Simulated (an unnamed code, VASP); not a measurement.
**YZr15O32 in two plane-wave programs**

One calculation is typed for both programs; each brings its own data sets. How far apart do they land? The cell is taken from a series of runs on this material, whose earlier steps may have relaxed, scaled, displaced or heated it; both programs get it as it stands.

Method: plane waves, with VASP 6.6.1 beside it; PBE0, in the unnamed code.

### 1. The structure

The cell holds 48 atoms: 15 Zr, 1 Y and 32 O. Cell: a = 8.880 Å, b = 8.880 Å, c = 8.880 Å, α = 107.4°, β = 110.7°, γ = 110.4°. It derives from ZrO2 (ZrO2 (Pca2_1)). Nearest the centre at fractional (0.269, 0.488, 0.149): O21 at 0.15 Å, Y16 at 2.11 Å, Zr14 at 2.25 Å, Zr1 at 2.27 Å, O19 at 2.55 Å, O25 at 2.62 Å, O26 at 2.72 Å, O30 at 2.76 Å. The cell carries charge −1.

Structure file:

```
Zr Y O
1.0
    -5.25687    5.05007    5.07055
     5.25687   -5.05007    5.07055
     5.25687    5.05007   -5.07055
Zr Y O
15 1 32
Direct
  0.23404 0.38611 0.86510
  0.24123 0.89123 0.38186
  0.74357 0.39211 0.38311
  0.73883 0.88741 0.88009
  0.00589 0.13907 0.39313
  0.00760 0.64044 0.89766
  0.50566 0.14015 0.89845
  0.25670 0.10715 0.11988
  0.25835 0.61003 0.61456
  0.75714 0.10894 0.61300
  0.75718 0.60966 0.11733
  0.49181 0.35898 0.60025
  0.49094 0.86006 0.09840
  0.97544 0.34903 0.09413
  0.99374 0.86002 0.60136
  0.51951 0.64545 0.40628
  0.48300 0.35804 0.34776
  0.47737 0.86566 0.84496
  0.97802 0.36213 0.84308
  0.98316 0.86544 0.34484
  0.25580 0.46735 0.13492
  0.26900 0.99056 0.65124
  0.76888 0.48673 0.64954
  0.76696 0.98622 0.14465
  0.33151 0.24422 0.97236
  0.32687 0.73336 0.46300
  0.84141 0.24056 0.46747
  0.84433 0.74058 0.97240
  0.01849 0.11506 0.62815
  0.01913 0.60897 0.12989
  0.51424 0.11447 0.12960
  0.52451 0.61920 0.65086
  0.01927 0.12204 0.03666
  0.02204 0.62141 0.54012
  0.51796 0.12017 0.53545
  0.51755 0.61906 0.03433
  0.26460 0.38210 0.64542
  0.26819 0.88293 0.15374
  0.76500 0.38125 0.14994
  0.77968 0.89419 0.66159
  0.08322 0.36971 0.34716
  0.09079 0.87216 0.85292
  0.58393 0.37059 0.85153
  0.59570 0.88444 0.34993
  0.23066 0.13463 0.36502
  0.23101 0.63176 0.86704
  0.72424 0.13003 0.86281
  0.74453 0.63432 0.36591
```

### 2. The unnamed code: single point, PBE0

The unnamed code runs on its PAW soft_1 files.

With cell and atoms fixed, the geometry can't cause a difference; cores, projectors, grids and the points listed under the comparison can.

Contents of input.yaml:

```yaml
crystal:
  checkpoint: "../q0_M1_trap.hrelax.run"
  host: checkpoint
total_charge: -1
basis:
  ecutwfc: 420
  xc_grid: 2
hamiltonian:
  xc: pbe0
  pseudopotentials: { kind: paw, paw: { folder: soft_1 } }
kpoints:
  mp_grid: { grid: [1, 1, 1] }
scf:
  occupations: { method: fixed }
  max_iter: 60
output:
  forces: true
  charged_corrections:
    epsilon: [5.41, 5.73, 5.43]
    static_epsilon: [22.67, 29.02, 27.41]
    defect_position: [0.269322, 0.48787, 0.148592]
  eigenvalues: true
  eigenstates: { localisation: true }
  populations: true
checkpoint:
  write: "../q0_M1_trap.hyb.at_qm1.run"
  compress: false
  write_wavefunctions: false
  write_every: 100000
```

Started as:

```console
$ dft run input.yaml --threads 8 --pin off --max-ram 17899MiB --backend cpu --events-out ev --progress --plain --runs-dir out
```

Numbers of over 12 decimals in the logs are rounded to 6 here.

Log:

```text
crystal.checkpoint: the structure is that of <dir>, a `relax` run, at its step 11: its result, under pbe0 at a charge of 0 e; 48 atoms read, 0 with a starting moment; this deck's charge is -1 e; the starting moments of 1 of its atoms are not taken as saved; no density is read with it (checkpoint.read); crystal.structure_sha256 for this input is
Engine: dft, aarch64-unknown-linux-gnu
Pseudopotentials: kind: paw
Pseudopotential: Zr, paw, valence charge 12, recommended cutoff 420 eV (normal), soft_1/Zr.paw
Pseudopotential: Y, paw, valence charge 11, recommended cutoff 420 eV (normal), soft_1/Y.paw
Pseudopotential: O, paw, valence charge 6, recommended cutoff 420 eV (normal), soft_1/O.paw
Functional definition: PBE0
  parameter a = 0.25
  parameter kappa = 0.804
  parameter beta = 0.066725
  exchange = (1 - a)*pbe_x(kappa = kappa, mu = beta*pi^2/3) + a*exact_x
  correlation = pbe_c(beta = beta)
davidson cushion auto → on  (no smearing: the cushion is to keep the highest requested band from converging to the state above it; pin scf.eigensolver.cushion to override)
Crystal: 48 atoms, lattice volume = 538.444 Å³
Basis set: ecut = 420 eV, 10501 PW (Γ), exchange–correlation on 120×120×120 points (8 copies of the dense FFT grid, shifted against one another)
Bands: 240, of which v1, the nominal top of the filled ones, is band 192 counted from 1 (191 counted from 0)
Symmetry: 1 space group operations
Space group: P1 (ITA 1), of the structure as read, at distance tolerance 8.1e-5 Å
k-points: 1
Non-local potential: Zr, projectors of the file, l = 0: 3, l = 1: 2, l = 2: 2, l = 3: 1
Non-local potential: Y, projectors of the file, l = 0: 3, l = 1: 2, l = 2: 2, l = 3: 1
Non-local potential: O, projectors of the file, l = 0: 2, l = 1: 2, l = 2: 1
PAW form: soft (Blöchl's): semilocal exchange-correlation on the pseudo side does not see the compensation charge
PAW frozen core: Zr, regenerated for the run's functional, and the local potential with it (the file was generated under x = pbe(κ = 0.804, μ = 0.219515), c = pbe(β = 0.066725))
PAW frozen core: Y, regenerated for the run's functional, and the local potential with it (the file was generated under x = pbe(κ = 0.804, μ = 0.219515), c = pbe(β = 0.066725))
PAW frozen core: O, regenerated for the run's functional, and the local potential with it (the file was generated under x = pbe(κ = 0.804, μ = 0.219515), c = pbe(β = 0.066725))
PAW one-centre angular grid: Zr, 590 points (default); XC on 64 Gauss nodes
PAW one-centre angular grid: Y, 590 points (default); XC on 64 Gauss nodes
PAW one-centre angular grid: O, 110 points (default); XC on 64 Gauss nodes
Initial density: superposition of atomic densities (chi_scale 0.1, normalization cell, long waves kept (reshape's long-wave potential 0.04 eV rms))
Initial wavefunctions: pseudopotential atomic-orbital guess
Functional: x = pbe(κ = 0.804, μ = 0.219515), c = pbe(β = 0.066725), warm-up for x = 0.75 pbe(κ = 0.804, μ = 0.219515) + 0.25 exact, c = pbe(β = 0.066725)
SCF iter   1: F=—  HF=-84834.565698 eV  |F-HF|=—  |Δ(HF+E_count)|=         —  Δρ=5.52e-2  dr2=1.62e1  ethr=1.00e-1  ⟨swp⟩=4.0  Hψ=702  notcnv=0
preconditioner: auto → none  [insulator: Δε(μ)=3.584 eV  Ē_g=16.893 eV  n_scr=148 (ndim 8)  ℏωp=30.0 eV  f_vac=0.000]
SCF iter   2: F=—  HF=-84834.629224 eV  |F-HF|=—  |Δ(HF+E_count)|=   6.35e-2  Δρ=3.97e-2  dr2=5.39e0  ethr=4.22e-3  ⟨swp⟩=4.0  Hψ=706  notcnv=0
SCF iter   3: F=—  HF=-84834.703436 eV  |F-HF|=—  |Δ(HF+E_count)|=   7.42e-2  Δρ=2.08e-2  dr2=2.96e0  ethr=1.40e-3  ⟨swp⟩=3.0  Hψ=672  notcnv=0
iter 4 solved again at ethr=7.00e-5 eV; its pass at ethr=7.72e-4 eV (dr2=2.69e-1 eV) is discarded
SCF iter   4: F=—  HF=-84834.453502 eV  |F-HF|=—  |Δ(HF+E_count)|=   2.50e-1  Δρ=6.96e-3  dr2=2.72e-1  ethr=7.00e-5  ⟨swp⟩=2.0  Hψ=1119  notcnv=0
SCF iter   5: F=—  HF=-84834.431418 eV  |F-HF|=—  |Δ(HF+E_count)|=   2.21e-2  Δρ=2.99e-3  dr2=2.89e-2  ethr=7.00e-5  ⟨swp⟩=3.0  Hψ=592  notcnv=0
SCF iter   6: F=—  HF=-84834.436137 eV  |F-HF|=—  |Δ(HF+E_count)|=   4.72e-3  Δρ=9.87e-4  dr2=4.36e-3  ethr=7.52e-6  ⟨swp⟩=3.0  Hψ=666  notcnv=0
SCF iter   7: F=-84834.435881 eV  HF=-84834.436248 eV  |F-HF|=3.67e-4  |Δ(HF+E_count)|=   1.11e-4  Δρ=3.67e-4  dr2=6.28e-4  ethr=1.14e-6  ⟨swp⟩=3.0  Hψ=614  notcnv=0
SCF 1 stopped early in 7 iterations: F = -84834.435881 eV  dr2 = 6.28e-4
  greatest PAW one-centre occupation: 0.997 electrons in one spin orbital (limit 2), on the Zr atom at site 14 (counted from 0), in its partial waves of l = 0
Initial density: handed on by an earlier stage of this run
Initial wavefunctions: those handed on with the density
Functional: x = 0.75 pbe(κ = 0.804, μ = 0.219515) + 0.25 exact, c = pbe(β = 0.066725)
[...]
SCF iter   4: F=—  HF=-84868.045874 eV  |F-HF|=—  |Δ(HF+E_count)|=   2.79e-9  Δρ=1.76e-6  dr2=1.88e-8  ethr=7.28e-11  ⟨swp⟩=4.0  Hψ=598  notcnv=0
SCF iter   5: F=—  HF=-84868.045874 eV  |F-HF|=—  |Δ(HF+E_count)|=   8.63e-8  Δρ=2.07e-6  dr2=2.33e-8  ethr=2.78e-12  ⟨swp⟩=9.0  Hψ=786  notcnv=0
SCF iter   6: F=-84868.045874 eV  HF=-84868.045874 eV  |F-HF|=5.53e-10  |Δ(HF+E_count)|=   5.18e-9  Δρ=4.25e-7  dr2=1.26e-9  ethr=2.78e-12  ⟨swp⟩=4.0  Hψ=634  notcnv=0
SCF 3 converged in 6 iterations: F = -84868.045874 eV  dr2 = 1.26e-9
  Residual-converged pass: ⟨swp⟩=2.0  Hψ=474  notcnv=0  max |occ|·‖R‖ = 1.1e-6 eV (tolerance 2.2e-6 eV)  dr2=1.28e-9  dr2_onsite=6.14e-11  max |Δocc| = 0.0e0
hybrid outer 2: dexx = +2.904e-6 eV, tail = 3.41e-8 eV, Δε = 9.91e-4 eV (about 1.45e-5 eV left of the loop's levels), ΔF = 3.06e-3 eV/Å (tail 2.13e-4)
hybrid SCF converged: 2 outer / 15 inner (+7 warm-up), last move |dexx| = 2.90e-6 eV, tail = 3.41e-8 eV
Stability not checked: this state was not tested for a lower state beside it, because the functional holds exact exchange (a hybrid, or Hartree-Fock), whose exchange loop this test does not read (fock_operator; see scf.lower_state_search)
Free energy (F): -84868.045875 eV
Frozen-core exchange: fock
Harris-Foulkes:  -84868.045875 eV  (|F-HF|=5.53e-10)
Internal energy: -84868.045875 eV  (E = F + TS)
E sigma→0 (E₀):  -84868.045875 eV
Fermi energy:    10.710867 eV
--- Per-component energies (eV) ---
  E_band       = -2044.787161
  E_kinetic    = 10563.232975
  E_local      = -18322.307203  (includes V_loc(G=0)·N_el)
  E_nonlocal   = 2730.304655
  E_hartree    = 6334.751145
  E_xc         = -3742.522119
  E_vxc        = -4589.057944  (∫ρ·V_xc dr)
  E_exx        = -1294.101958  (= α·E_x^exact, valence–valence)
  E_paw        = -52317.826941  (= ΣΔE_a)
  E_vpaw       = -2508.283478  (= ΣTr[D̂ρ^β])
  E_aug_tail   = 0.024358  (compensation charges beyond the density's cutoff)
  E_ewald      = -28812.694161
  E_core_change = -6.906628  (= ΣΔE_core)
  E_smearing   = -0.000000  (= −TS)
  E_closure    = 0.000001  (closes the sum)
  E_deformation_potential = -21.205469  (in the stress; not in F)
  Σ components = -84868.045875   (vs F -84868.045875, Δ=0.00e0)
--- Forces (eV/Å), atoms counted from 1 ---
  atom   1  Zr     2.29436417     2.08095375    -1.59813004
  atom   2  Zr    -0.54142307     0.26246708    -0.29383008
  atom   3  Zr     0.01212790    -0.33284060    -0.09096067
  atom   4  Zr     0.11792340     0.11541235     0.35574164
  atom   5  Zr     0.07273561    -0.03351314     0.23416147
  atom   6  Zr    -0.12547037     0.74196419    -0.22025302
  atom   7  Zr     0.60392037    -0.34307342    -0.28320528
  atom   8  Y     -1.08553116    -2.11798735    -1.03362900
  atom   9  Zr     0.55169440    -0.98136740     0.94630545
  atom  10  Zr    -0.21704878    -0.06883655     0.13008575
  atom  11  Zr     0.15198387     0.32389260     0.07329320
  atom  12  Zr    -0.09358749    -0.01540162    -0.09530616
  atom  13  Zr     0.00519993    -0.20350703     0.06796620
  atom  14  Zr    -0.13708951     0.12783226    -0.61304652
  atom  15  Zr    -0.99340928     1.48707281     2.83169915
  atom  16  Zr     0.17712951     0.05557282     0.11197654
  atom  17  O     -0.14478316     0.71260457    -0.03861902
  atom  18  O      0.03532181     0.03286065    -0.00756507
  atom  19  O     -0.26534151    -0.90759247    -0.24650617
  atom  20  O      0.09264609    -0.02959351    -0.00817629
  atom  21  O      0.58196135    -0.62362872    -0.00756044
  atom  22  O     -0.15837712    -0.17018394    -0.03093511
  atom  23  O      0.01807220    -0.03510977     0.01258174
  atom  24  O      0.05177866     0.02808286    -0.03763413
[...]
atom  41  O      0.30587089     0.30914645    -0.43141462
  atom  42  O     -0.15837881    -0.08129580    -0.11107190
  atom  43  O     -0.08938419    -0.06241355     0.12534437
  atom  44  O      0.16746948     0.04640480     0.35695211
  atom  45  O      0.08758611     0.10811836    -0.09117015
  atom  46  O     -0.02059679    -0.36470816     0.31935741
  atom  47  O     -0.23023615    -0.20552821    -0.14502819
  atom  48  O     -0.05925641     0.18795482     0.16335946
  max |Σ_I F_I| component: 9.13e-5 eV/Å
--- Charged-cell corrections in eV (Makov–Payne, q = -1.000 e, ε = [5.410, 5.730, 5.430] of the electrons, [22.670, 29.020, 27.410] with the ions) ---
  F (periodic)     = -84868.045875  (uncorrected; the corrections below are reported, never added to it)
  E_corr1          = +0.462946  (monopole, q²α_M/2ε̄L, of the cell on which ε is isotropic)
  F Makov-Payne    = n/a  (the rows are of the electrons' constant alone; dft place-levels tells what screens the charge)
  no potential alignment in this run, which stands beside a crystal: run the host's input off dft write-host-input, and read the two finished runs by dft place-levels (neither reads a slab, a wire or a sheet, whose cell leaves a vacuum)
--- Band table (eV) ---
  k-point 0: bands = [... 188 lower, 9.6737, 9.8209, 10.0498, 10.7109, 16.1781, 16.2297, 16.3907, 16.4288, ... 44 higher]
--- Löwdin populations: 48 sites ---
  site symbol       q [e]
     0     Zr     10.4284
     1     Zr     10.4266
     2     Zr     10.4168
     3     Zr     10.4267
     4     Zr     10.4191
     5     Zr     10.4154
     6     Zr     10.4278
     7      Y      9.9068
     8     Zr     10.4140
     9     Zr     10.4220
    10     Zr     10.4287
    11     Zr     10.4161
    12     Zr     10.4181
    13     Zr     10.4245
    14     Zr     10.4413
    15     Zr     10.4166
    16      O      6.7249
    17      O      6.7544
    18      O      6.7509
    19      O      6.7530
    20      O      6.7994
    21      O      6.7494
    22      O      6.7518
    23      O      6.7505
[...]
40      O      6.7515
    41      O      6.7574
    42      O      6.7599
    43      O      6.7350
    44      O      6.7484
    45      O      6.7517
    46      O      6.7461
    47      O      6.7260
  spilling = 0.004542 (of n_electrons = 384.000000)
```

The job ended after 32 s (8 threads of Arm Neoverse V1, shared host; peak memory 1.3 GiB).

(Part 1 of 2 ends here.)

[Lines on the potential files, build, host, timing and source positions are cut from VASP's logs without a mark.]

[Logs are printed without paths, hosts, clocks, repeated set-up lines and the standing remarks that a program may print on its own settings, such as how far it seeks lower states.]

[Hosts, paths, dates, database ids (printed as entryN), source tags and the programs' standing remarks are cut or masked in the printed files.]

[VASP runs that did not converge can be left out without a line of their own.]
